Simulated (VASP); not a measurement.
# Y3Ga (Pm-3m) in VASP: settings compared

Y3Ga is run at these levels: BLYP, LDA, PBEsol; tasks: single point.

Program: VASP 6.6.1. These are calculated values, not measurements. Logs are shortened: lines on timing, memory, paths and dates and some standing lists are left out, and cuts for length are marked.

## (1) The cell of the first run

The structure is cubic, space group Pm-3m (No. 221). Conventional cell: a = 4.757 Å, b = 4.757 Å, c = 4.757 Å, α = 90.00°, β = 90.00°, γ = 90.00°. Y (site symmetry 4/mmm) has 8 Y at 3.36 Å and 4 Ga at 3.36 Å within 4.4 Å. Within 4.4 Å of Ga (site symmetry m-3m) lie 12 Y at 3.36 Å.

## (2) Single point, BLYP

The input, INCAR:

```
PREC = Accurate
ENCUT = 500
EDIFF = 1E-6
ISMEAR = -1
SIGMA = 0.1
LREAL = False
LASPH = True
NELM = 120
ALGO = Normal
ISIF = 2
LWAVE = False
LCHARG = False
GGA = B5
ALDAX = 1.0
AGGAX = 1.0
AGGAC = 1.0
ALDAC = 0.0
NBANDS = 31
GGA_COMPAT = False
```

The input, KPOINTS:

```
Automatic mesh
0
Gamma
  6 6 6
```

The input, POSCAR:

```
Y3Ga
1.0
    4.7570770000      0.0000000000      0.0000000000
    0.0000000000      4.7570770000      0.0000000000
    0.0000000000      0.0000000000      4.7570770000
Y Ga
3 1
Direct
    0.5000000000      0.0000000000      0.5000000000
    0.0000000000      0.5000000000      0.5000000000
    0.5000000000      0.5000000000      0.0000000000
    0.0000000000      0.0000000000      0.0000000000
```

Potentials or basis: VASP PAW PBE potentials, release 64 (Y_sv, Ga_d).

Started as:

```console
$ cat potpaw_PBE.64/Y_sv/POTCAR potpaw_PBE.64/Ga_d/POTCAR > POTCAR
$ mpirun -np 1 vasp_std > vasp.out
```

OUTCAR:

```text
PREC = Accurate
   ENCUT = 500
   EDIFF = 1E-6
   ISMEAR = -1
   LREAL = False
   LASPH = True
   NELM = 120
   ISIF = 2
   GGA = B5

 ion  position               nearest neighbor table
   1  0.500  0.000  0.500-   2 3.36   3 3.36   4 3.36   3 3.36   4 3.36   2 3.36   3 3.36   3 3.36
                             2 3.36   4 3.36   4 3.36   2 3.36
   2  0.000  0.500  0.500-   1 3.36   3 3.36   4 3.36   3 3.36   4 3.36   1 3.36   4 3.36   4 3.36
                             1 3.36   3 3.36   3 3.36   1 3.36
   3  0.500  0.500  0.000-   1 3.36   2 3.36   4 3.36   1 3.36   2 3.36   1 3.36   4 3.36   1 3.36
                             2 3.36   4 3.36   2 3.36   4 3.36
   4  0.000  0.000  0.000-   1 3.36   2 3.36   3 3.36   1 3.36   2 3.36   2 3.36   3 3.36   2 3.36
                             1 3.36   3 3.36   1 3.36   3 3.36

  LATTYP: Found a simple cubic cell.
 ALAT       =     4.7570770000

  Lattice vectors:

 A1 = (   4.7570770000,   0.0000000000,   0.0000000000)
 A2 = (   0.0000000000,   4.7570770000,   0.0000000000)
 A3 = (   0.0000000000,   0.0000000000,   4.7570770000)

Analysis of symmetry for initial positions (statically):
=====================================================================
 Subroutine PRICEL returns:
 Original cell was already a primitive cell.

 Routine SETGRP: Setting up the symmetry group for a
 simple cubic supercell.

 Subroutine GETGRP returns: Found 48 space group operations
 (whereof 48 operations were pure point group operations)
 out of a pool of 48 trial point group operations.

The static configuration has the point symmetry O_h .

Analysis of symmetry for dynamics (positions and initial velocities):
=====================================================================
 Subroutine PRICEL returns:
 Original cell was already a primitive cell.

 Routine SETGRP: Setting up the symmetry group for a
 simple cubic supercell.

 Subroutine GETGRP returns: Found 48 space group operations
 (whereof 48 operations were pure point group operations)
 out of a pool of 48 trial point group operations.

The dynamic configuration has the point symmetry O_h .

 Subroutine INISYM returns: Found 48 space group operations
 (whereof 48 operations are pure point group operations),
 and found     1 'primitive' translations

----------------------------------------------------------------------------------------

                                     Primitive cell

[... 88 lines left out ...]
   NELM   =    120;   NELMIN=  2; NELMDL= -5     # of ELM steps
   EDIFF  = 0.1E-05   stopping-criterion for ELM
   LREAL  =      F    real-space projection
   EDIFFG = 0.1E-04   stopping-criterion for IOM
   NSW    =      0    number of steps for IOM
   IBRION =     -1    ionic relax: 0-MD 1-quasi-New 2-CG
   NFREE  =      0    steps in history (QN), initial steepest desc. (CG)
   ISIF   =      2    stress and relaxation
   ISYM   =      2    0-nonsym 1-usesym 2-fastsym
   POTIM  = 0.5000    time-step for ionic-motion
   TEBEG  =    0.0;   TEEND  =   0.0 temperature during run
   PSTRESS=    0.0 pullay stress
   NELECT =      46.0000    total number of electrons
   NUPDOWN=      -1.0000    fix difference up-down
   EMIN   =  10.00;   EMAX   =-10.00  energy-range for DOS
   EFERMI =   0.00;   METHOD = LEGACY
   ISMEAR =    -1;   SIGMA  =   0.10  broadening in eV -4-tet -1-fermi 0-gaus
   EFERMI_NEDOS =   21; number of points for ismear=-14 and -15
   IALGO  =     38    algorithm
   IMIX   =      4    mixing-type and parameters
     AMIX     =   0.40;   BMIX     =  1.00
     AMIX_MAG =   1.60;   BMIX_MAG =  1.00
  volume/ion in A,a.u.               =      26.91       181.62
  Fermi-wavevector in a.u.,A,eV,Ry     =   1.233069  2.330162 20.687091  1.520458
  Thomas-Fermi vector in A             =   2.367814
   LORBIT       =      0    0 simple, 1 ext, 2 COOP (PROOUT), +10 PAW based schemes
   GGA     = B5    functional components
   LHFCALC =     F    Hartree Fock is set to
   AEXX    =    0.0000 exact exchange contribution
   IVDW    =     0    specifies the selected vdW correction
   LEPSILON=     F    determine dielectric tensor
   LRPA    =     F    only Hartree local field effects (RPA)
 non-spin polarized calculation
  energy-cutoff  :      500.00
  volume of cell :      107.65
 maximum number of plane-waves:      2800
 NGX is ok and might be reduce to    36
   NGX = 17   NGY = 17   NGZ = 17

 number of electron      45.9999998 magnetization

 Free energy of the ion-electron system (eV)
  ---------------------------------------------------
  ext. energy  EPLUGINS =         0.00000000
  ---------------------------------------------------
  free energy    TOTEN  =       -19.51916066 eV

  energy without entropy =      -19.34964277  energy(sigma->0) =      -19.43440171

 E-fermi :   4.3120     XC(G=0):  -9.4943

 val. band max:        4.3106754689   @ k =   0.3333   0.1667   0.0000
 cond. band min:       4.3469479557   @ k =   0.3333   0.3333   0.0000
 fundamental gap:      0.0362724868
 Fermi energy:         4.3119548620

 k-point     1 :       0.0000    0.0000    0.0000
  band No.  band energies     occupation
      1     -38.3406      2.00000
      2     -38.1983      2.00000
      3     -38.1983      2.00000
      4     -18.7151      2.00000
      5     -18.7151      2.00000
      6     -18.7151      2.00000
[... 669 lines left out ...]
     30       7.0480      0.00000
     31       7.0480      0.00000

------------------------ aborting loop because EDIFF is reached ----------------------------------------

  FORCE on cell =-STRESS in cart. coord.  units (eV):
  Direction    XX          YY          ZZ          XY          YZ          ZX
  --------------------------------------------------------------------------------------
  -------------------------------------------------------------------------------------
  Total        1.0469999      1.0469999      1.0469999     -0.0000000     -0.0000000      0.0000000
  in kB       15.5824843     15.5824843     15.5824843     -0.0000000     -0.0000000      0.0000000
  external PRESSURE =      15.5824843 kB  Pullay stress =       0.0000000 kB

 VOLUME and BASIS-vectors are now :
 -----------------------------------------------------------------------------
  energy-cutoff  :      500.00
  volume of cell :      107.65
      direct lattice vectors                 reciprocal lattice vectors
     4.757077000  0.000000000  0.000000000     0.210213120  0.000000000  0.000000000
     0.000000000  4.757077000  0.000000000     0.000000000  0.210213120  0.000000000
     0.000000000  0.000000000  4.757077000     0.000000000  0.000000000  0.210213120

 POSITION                                       TOTAL-FORCE (eV/Angst)
 -----------------------------------------------------------------------------------
      2.37854      0.00000      2.37854         0.000000      0.000000      0.000000
      0.00000      2.37854      2.37854         0.000000      0.000000      0.000000
      2.37854      2.37854      0.00000         0.000000      0.000000      0.000000
      0.00000      0.00000      0.00000         0.000000      0.000000      0.000000
 -----------------------------------------------------------------------------------
    total drift:                                0.000000      0.000000      0.000000

  FREE ENERGIE OF THE ION-ELECTRON SYSTEM (eV)
  ---------------------------------------------------
  free  energy   TOTEN  =       -19.5191606551 eV

  energy  without entropy=      -19.3496427664  energy(sigma->0) =      -19.43440171
```

stdout:

```text
POSCAR found type information on POSCAR Y Ga
 POSCAR found :  2 types and       4 ions
 scaLAPACK will be used
 -----------------------------------------------------------------------------
|                                                                             |
|                                                                             |
|     You enforced a specific xc type in the INCAR file but a different       |
|     I HOPE YOU KNOW WHAT YOU ARE DOING!                                     |
|                                                                             |
 -----------------------------------------------------------------------------

 LDA part: xc-table for (Slater(with rela. corr.)+VWN5), standard interpolation
 POSCAR, INCAR and KPOINTS ok, starting setup
 FFT: planning ... GRIDC
 FFT: planning ... GRID_SOFT
 FFT: planning ... GRID
 WAVECAR not read
 entering main loop
```

It took 82 s on 1 thread of AMD EPYC 7R13 (Zen 3), shared host; peak memory 0.21 GiB.

What came out:

- Free energy: -19.5192 eV
- Pressure: 1.6 GPa
- Band gap on the k mesh: zero (bands 23 and 24 overlap by 0.92 eV)

Caveat: the PAW data sets were made with another functional, which shifts forces and pressure a little.

## (3) Single point, LDA

The input, INCAR:

```
SYSTEM = Y3Ga
PREC     = Accurate       ! precision mode
ENCUT    = 500            ! plane-wave cutoff, eV
EDIFF    = 1E-6           ! SCF threshold, eV
ISMEAR   = -1             ! smearing method
SIGMA    = 0.1            ! smearing width, eV
LREAL    = .False.        ! projectors in reciprocal space
LASPH    = .True.         ! aspherical terms in the spheres
NELM     = 120            ! most SCF steps
ALGO     = Normal         ! electronic algorithm
ISIF     = 2              ! what is computed and relaxed
LWAVE    = .False.        ! write WAVECAR
LCHARG   = .False.        ! write CHGCAR
GGA      = CA             ! functional
NBANDS   = 31             ! bands
GGA_COMPAT= .False.
```

The input, KPOINTS:

```
regular mesh
0
Gamma
  6 6 6
  0 0 0
```

POSCAR is that of step 2.

Potentials or basis: VASP PAW LDA potentials, release 64 (Y_sv, Ga_d).

Started as:

```console
$ cat potpaw_LDA.64/Y_sv/POTCAR potpaw_LDA.64/Ga_d/POTCAR > POTCAR
$ mpirun -np 1 vasp_std > vasp.out
```

It took 49 s on 1 thread of AMD EPYC 7R13 (Zen 3), shared host; peak memory 0.18 GiB.

Results (log left out):

```yaml
Free_energy: -25.5387 eV
Pressure: -4.8 GPa
Band_gap_on_the_k_mesh: zero (bands 23 and 24 overlap by 0.91 eV)
```

Levels at points of the mesh, in eV from the Fermi level:
```tsv
k point	band 20	band 21	band 22	band 23	band 24	band 25	band 26	band 27
(0.00, 0.00, 0.00)	-0.93	-0.93	-0.55	-0.55	-0.55	0.82	0.82	0.82
(0.50, 0.00, 0.00)	-1.44	-0.79	-0.79	-0.10	0.55	1.27	1.27	1.79
(0.50, 0.50, 0.00)	-2.35	-1.12	-0.89	0.37	0.37	0.37	1.46	1.46
(0.50, 0.50, 0.50)	-1.54	-1.54	-0.54	-0.54	-0.54	1.34	1.63	1.63
```

Caveat: the cell stands under tension.

(Part 1 of 2 ends here.)
